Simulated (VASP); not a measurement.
# GdZn (Pm-3m) in VASP: single point with LDA

Aim: the single point of GdZn with LDA.

Everything below comes from runs of VASP 6.6.1. Logs are shortened: lines on timing, memory, paths and dates and some standing lists are left out, and cuts for length are marked.

## Step 1: The cell of the first run

It takes space group Pm-3m (No. 221, cubic). The conventional cell has a = 3.618 Å, b = 3.618 Å, c = 3.618 Å, α = 90.00°, β = 90.00°, γ = 90.00°. Within 4.1 Å of Gd (site symmetry m-3m) lie 8 Zn at 3.13 Å and 6 Gd at 3.62 Å. Within 4.1 Å of Zn (site symmetry m-3m) lie 8 Gd at 3.13 Å and 6 Zn at 3.62 Å.

## Step 2: Single point, LDA

INCAR

```
SYSTEM = GdZn
ALGO = Normal ; EDIFF = 1E-6
ENCUT = 600 ; GGA = CA
GGA_COMPAT = .False. ; ISIF = 2
ISMEAR = -1 ; LASPH = .True.
LCHARG = .False. ; LMAXMIX = 6
LREAL = .False. ; LWAVE = .False.
NBANDS = 38 ; NELM = 200
PREC = Accurate ; SIGMA = 0.05
```

KPOINTS

```
k-points
0
Gamma
  10 10 10
  0 0 0
```

POSCAR

```
GdZn
1.0
    3.6180000000      3.6180000000      0.0000000000
    3.6180000000      0.0000000000      3.6180000000
    3.6180000000      0.0000000000     -3.6180000000
Gd Zn
2 2
Direct
    0.0000000000      0.0000000000      0.0000000000
    0.0000000000      0.5000000000      0.5000000000
    0.5000000000      0.2500000000      0.7500000000
    0.5000000000      0.7500000000      0.2500000000
```

Potentials or basis: VASP PAW PBE potentials, release 64 (Gd, Zn).

Launch:

```console
> cat potpaw_PBE.64/Gd/POTCAR potpaw_PBE.64/Zn/POTCAR > POTCAR
> mpirun -np 1 vasp_std > vasp.out
```

OUTCAR:

```text
SYSTEM = GdZn
   EDIFF = 1E-6
   ENCUT = 600
   GGA = CA
   ISIF = 2
   ISMEAR = -1
   LASPH = .True.
   LREAL = .False.
   NELM = 200
   PREC = Accurate

 ion  position               nearest neighbor table
   1  0.000  0.000  0.000-   4 3.13   3 3.13   4 3.13   3 3.13   3 3.13   4 3.13   3 3.13   4 3.13

   2  0.000  0.500  0.500-   3 3.13   4 3.13   3 3.13   4 3.13   3 3.13   4 3.13   3 3.13   4 3.13

   3  0.500  0.250  0.750-   1 3.13   2 3.13   1 3.13   2 3.13   1 3.13   2 3.13   1 3.13   2 3.13

   4  0.500  0.750  0.250-   2 3.13   1 3.13   2 3.13   1 3.13   1 3.13   2 3.13   1 3.13   2 3.13

  LATTYP: Found a face centered cubic cell.
 ALAT       =     7.2360000000

  Lattice vectors:

 A1 = (   3.6180000000,   3.6180000000,   0.0000000000)
 A2 = (   3.6180000000,   0.0000000000,  -3.6180000000)
 A3 = (   0.0000000000,   3.6180000000,  -3.6180000000)

Analysis of symmetry for initial positions (statically):
=====================================================================
 Subroutine PRICEL returns following result:

  LATTYP: Found a simple cubic cell.
 ALAT       =     3.6180000000

  Lattice vectors:

 A1 = (   0.0000000000,   3.6180000000,   0.0000000000)
 A2 = (   0.0000000000,   0.0000000000,   3.6180000000)
 A3 = (   3.6180000000,   0.0000000000,   0.0000000000)

   2 primitive cells build up your supercell.

 Routine SETGRP: Setting up the symmetry group for a
 face centered cubic supercell.

 Subroutine GETGRP returns: Found 48 space group operations
 (whereof 48 operations were pure point group operations)
 out of a pool of 48 trial point group operations.

The static configuration has the point symmetry O_h .

Analysis of symmetry for dynamics (positions and initial velocities):
=====================================================================
 Subroutine PRICEL returns following result:

  LATTYP: Found a simple cubic cell.
 ALAT       =     3.6180000000

  Lattice vectors:

 A1 = (   0.0000000000,   3.6180000000,   0.0000000000)
 A2 = (   0.0000000000,   0.0000000000,   3.6180000000)
 A3 = (   3.6180000000,   0.0000000000,   0.0000000000)

   2 primitive cells build up your supercell.

 Routine SETGRP: Setting up the symmetry group for a
 face centered cubic supercell.

 Subroutine GETGRP returns: Found 48 space group operations
 (whereof 48 operations were pure point group operations)
 out of a pool of 48 trial point group operations.

The dynamic configuration has the point symmetry O_h .

 Subroutine INISYM returns: Found 48 space group operations
 (whereof 48 operations are pure point group operations),
 and found     2 'primitive' translations

----------------------------------------------------------------------------------------

                                     Primitive cell

  volume of cell :      47.3593

  direct lattice vectors                    reciprocal lattice vectors
     0.000000000  3.618000000  0.000000000     0.000000000  0.276395799  0.000000000
     0.000000000  0.000000000  3.618000000     0.000000000  0.000000000  0.276395799
     3.618000000  0.000000000  0.000000000     0.276395799  0.000000000  0.000000000

  length of vectors
     3.618000000  3.618000000  3.618000000     0.276395799  0.276395799  0.276395799

  position of ions in fractional coordinates (direct lattice)
     0.000000000  0.000000000  0.000000000
     0.500000000  0.500000000  0.500000000

  ion indices of the primitive-cell ions
   primitive index   ion index
                 1           1
                 2           3

----------------------------------------------------------------------------------------

 KPOINTS: k-points

Automatic generation of k-mesh.
 Grid dimensions read from file:
 generate k-points for:   10   10   10

 Generating k-lattice:

  Cartesian coordinates                     Fractional coordinates (reciprocal lattice)
     0.000000000  0.027639580  0.000000000     0.100000000  0.000000000  0.000000000
     0.013819790 -0.013819790  0.013819790     0.000000000  0.100000000  0.000000000
     0.013819790 -0.013819790 -0.013819790     0.000000000  0.000000000  0.100000000

  Length of vectors
     0.027639580  0.023936578  0.023936578

  Shift w.r.t. Gamma in fractional coordinates (k-lattice)
     0.000000000  0.000000000  0.000000000

 Subroutine IBZKPT returns following result:
 ===========================================

 Found     47 irreducible k-points:

 Following reciprocal coordinates:
            Coordinates               Weight
  0.000000  0.000000  0.000000      1.000000
  0.100000  0.000000  0.000000      6.000000
  0.200000  0.000000  0.000000      6.000000
  0.300000  0.000000  0.000000      6.000000
  0.400000  0.000000  0.000000      6.000000
  0.500000  0.000000  0.000000      3.000000
[... 16 lines left out ...]
  0.000000  0.400000  0.000000      8.000000
  0.100000  0.400000  0.000000     24.000000
 [... further k-points ...]
   k-points           NKPTS =     47   k-points in BZ     NKDIM =     47   number of bands    NBANDS=     38
   number of dos      NEDOS =    301   number of ions     NIONS =      4
   total plane-waves  NPLWV =  74088
   dimension x,y,z NGX =    42 NGY =   42 NGZ =   42
   dimension x,y,z NGXF=    84 NGYF=   84 NGZF=   84
   ions per type =               2   2
   NGX,Y,Z   is equivalent  to a cutoff of  13.65, 13.65, 13.65 a.u.
   NGXF,Y,Z  is equivalent  to a cutoff of  27.29, 27.29, 27.29 a.u.
 SYSTEM =  GdZn
   PREC   = accura    normal or accurate (medium, high low for compatibility)
   ISTART =      0    job   : 0-new  1-cont  2-samecut
   ICHARG =      2    charge: 1-file 2-atom 10-const
   ISPIN  =      1    spin polarized calculation?
   LNONCOLLINEAR =      F non collinear calculations
   LSORBIT =      F    spin-orbit coupling
   LASPH  =      T    aspherical Exc in radial PAW
   ENCUT  =  600.0 eV  44.10 Ry    6.64 a.u.  10.22 10.22 10.22*2*pi/ulx,y,z
   NELM   =    200;   NELMIN=  2; NELMDL= -5     # of ELM steps
   EDIFF  = 0.1E-05   stopping-criterion for ELM
   LREAL  =      F    real-space projection
   EDIFFG = 0.1E-04   stopping-criterion for IOM
   NSW    =      0    number of steps for IOM
   IBRION =     -1    ionic relax: 0-MD 1-quasi-New 2-CG
   NFREE  =      0    steps in history (QN), initial steepest desc. (CG)
   ISIF   =      2    stress and relaxation
   ISYM   =      2    0-nonsym 1-usesym 2-fastsym
   POTIM  = 0.5000    time-step for ionic-motion
   TEBEG  =    0.0;   TEEND  =   0.0 temperature during run
   PSTRESS=    0.0 pullay stress
   NELECT =      60.0000    total number of electrons
   NUPDOWN=      -1.0000    fix difference up-down
   EMIN   =  10.00;   EMAX   =-10.00  energy-range for DOS
   EFERMI =   0.00;   METHOD = LEGACY
   ISMEAR =    -1;   SIGMA  =   0.05  broadening in eV -4-tet -1-fermi 0-gaus
   EFERMI_NEDOS =   21; number of points for ismear=-14 and -15
   IALGO  =     38    algorithm
   IMIX   =      4    mixing-type and parameters
     AMIX     =   0.40;   BMIX     =  1.00
     AMIX_MAG =   1.60;   BMIX_MAG =  1.00
  volume/ion in A,a.u.               =      23.68       159.80
  Fermi-wavevector in a.u.,A,eV,Ry     =   1.405983  2.656922 26.895830  1.976788
  Thomas-Fermi vector in A             =   2.528389
   LORBIT       =      0    0 simple, 1 ext, 2 COOP (PROOUT), +10 PAW based schemes
   GGA     = CA    functional components
   LHFCALC =     F    Hartree Fock is set to
   AEXX    =    0.0000 exact exchange contribution
   IVDW    =     0    specifies the selected vdW correction
   LEPSILON=     F    determine dielectric tensor
   LRPA    =     F    only Hartree local field effects (RPA)
 non-spin polarized calculation
  energy-cutoff  :      600.00
  volume of cell :       94.72
 maximum number of plane-waves:      3183
 NGX is ok and might be reduce to    42
   NGX = 21   NGY = 21   NGZ = 21

 number of electron      60.0000013 magnetization

 Free energy of the ion-electron system (eV)
  ---------------------------------------------------
  ext. energy  EPLUGINS =         0.00000000
  ---------------------------------------------------
  free energy    TOTEN  =       -15.08146995 eV

  energy without entropy =      -14.40653568  energy(sigma->0) =      -14.74400282

 E-fermi :   2.4002     XC(G=0): -10.8592

 val. band max:        2.3986412035   @ k =   0.0000   0.5000   0.0000
 cond. band min:       2.4004216242   @ k =   0.5000   0.4000   0.0000
 fundamental gap:      0.0017804207
 Fermi energy:         2.4001599953

 k-point     1 :       0.0000    0.0000    0.0000
  band No.  band energies     occupation
      1     -39.5544      2.00000
      2     -39.4771      2.00000
      3     -17.8869      2.00000
      4     -17.8869      2.00000
      5     -17.8869      2.00000
      6     -17.5369      2.00000
[... 30 lines left out ...]
     37       2.8420      0.00029
     38       2.8457      0.00027

 k-point     2 :       0.1000    0.0000    0.0000
  band No.  band energies     occupation
      1     -39.5518      2.00000
      2     -39.4795      2.00000
      3     -17.8930      2.00000
      4     -17.8930      2.00000
      5     -17.8466      2.00000
      6     -17.5871      2.00000
[... 30 lines left out ...]
     37       2.8199      0.00045
     38       2.8925      0.00011

 k-point     3 :       0.2000    0.0000    0.0000
  band No.  band energies     occupation
      1     -39.5452      2.00000
      2     -39.4858      2.00000
      3     -17.9087      2.00000
      4     -17.9087      2.00000
      5     -17.7395      2.00000
      6     -17.7157      2.00000
[... 30 lines left out ...]
     37       2.5546      0.08723
     38       3.0231      0.00001

 k-point     4 :       0.3000    0.0000    0.0000
  band No.  band energies     occupation
      1     -39.5370      2.00000
      2     -39.4935      2.00000
      3     -17.9280      2.00000
      4     -17.9280      2.00000
      5     -17.8693      2.00000
      6     -17.6034      2.00000
[... 30 lines left out ...]
     37       2.6303      0.01986
     38       3.1892      0.00000
[... 703 lines left out ...]
      4     -17.8815      2.00000
      5     -17.8661      2.00000
      6     -17.5860      2.00000
[... 30 lines left out ...]
     37       3.0876      0.00000
     38       3.3926      0.00000

 k-point    23 :       0.0000    0.4000    0.0000
  band No.  band energies     occupation
      1     -39.5272      2.00000
      2     -39.5034      2.00000
      3     -17.7955      2.00000
      4     -17.7742      2.00000
      5     -17.7742      2.00000
      6     -17.6942      2.00000
[... 30 lines left out ...]
     37       3.0521      0.00000
     38       3.0521      0.00000

 k-point    24 :       0.1000    0.4000    0.0000
  band No.  band energies     occupation
      1     -39.5337      2.00000
      2     -39.4970      2.00000
      3     -17.8921      2.00000
      4     -17.7708      2.00000
      5     -17.7599      2.00000
      6     -17.7012      2.00000
[... 30 lines left out ...]
     37       2.8734      0.00015
     38       2.9911      0.00001

 [... further k-points ...]

------------------------ aborting loop because EDIFF is reached ----------------------------------------

  FORCE on cell =-STRESS in cart. coord.  units (eV):
  Direction    XX          YY          ZZ          XY          YZ          ZX
  --------------------------------------------------------------------------------------
  -------------------------------------------------------------------------------------
  Total       -3.5744319     -3.5744319     -3.5744319     -0.0000000      0.0000000     -0.0000000
  in kB      -60.4619186    -60.4619186    -60.4619186     -0.0000000      0.0000000     -0.0000000
  external PRESSURE =     -60.4619186 kB  Pullay stress =       0.0000000 kB

 VOLUME and BASIS-vectors are now :
 -----------------------------------------------------------------------------
  energy-cutoff  :      600.00
  volume of cell :       94.72
      direct lattice vectors                 reciprocal lattice vectors
     3.618000000  3.618000000  0.000000000     0.000000000  0.276395799  0.000000000
     3.618000000  0.000000000  3.618000000     0.138197899 -0.138197899  0.138197899
     3.618000000  0.000000000 -3.618000000     0.138197899 -0.138197899 -0.138197899

 POSITION                                       TOTAL-FORCE (eV/Angst)
 -----------------------------------------------------------------------------------
      0.00000      0.00000      0.00000         0.000000      0.000000      0.000000
      3.61800      0.00000      0.00000        -0.000000      0.000000      0.000000
      5.42700      1.80900     -1.80900         0.000000     -0.000000     -0.000000
      5.42700      1.80900      1.80900        -0.000000     -0.000000      0.000000
 -----------------------------------------------------------------------------------
    total drift:                               -0.000000      0.000000      0.000000

  FREE ENERGIE OF THE ION-ELECTRON SYSTEM (eV)
  ---------------------------------------------------
  free  energy   TOTEN  =       -15.0814699543 eV

  energy  without entropy=      -14.4065356819  energy(sigma->0) =      -14.74400282
```

It took 7.7 min on 1 thread of Intel Xeon 8259CL, shared host; peak memory 0.35 GiB.

Results:

| Item | Value |
| --- | --- |
| Free energy | -15.0815 eV |
| Pressure | -6.0 GPa |
| Band gap on the k mesh | zero (bands 30 and 31 overlap by 0.03 eV) |

Caveat: the cell stands under tension; the PAW data sets were made with another functional, which shifts forces and pressure a little; spin-orbit coupling is left out, which moves the levels of the heavy elements; semilocal functionals describe open f shells poorly, which spoils levels, moments and volumes. Spin polarisation is off, so any magnetic state and its effect on volume and gap are missing.
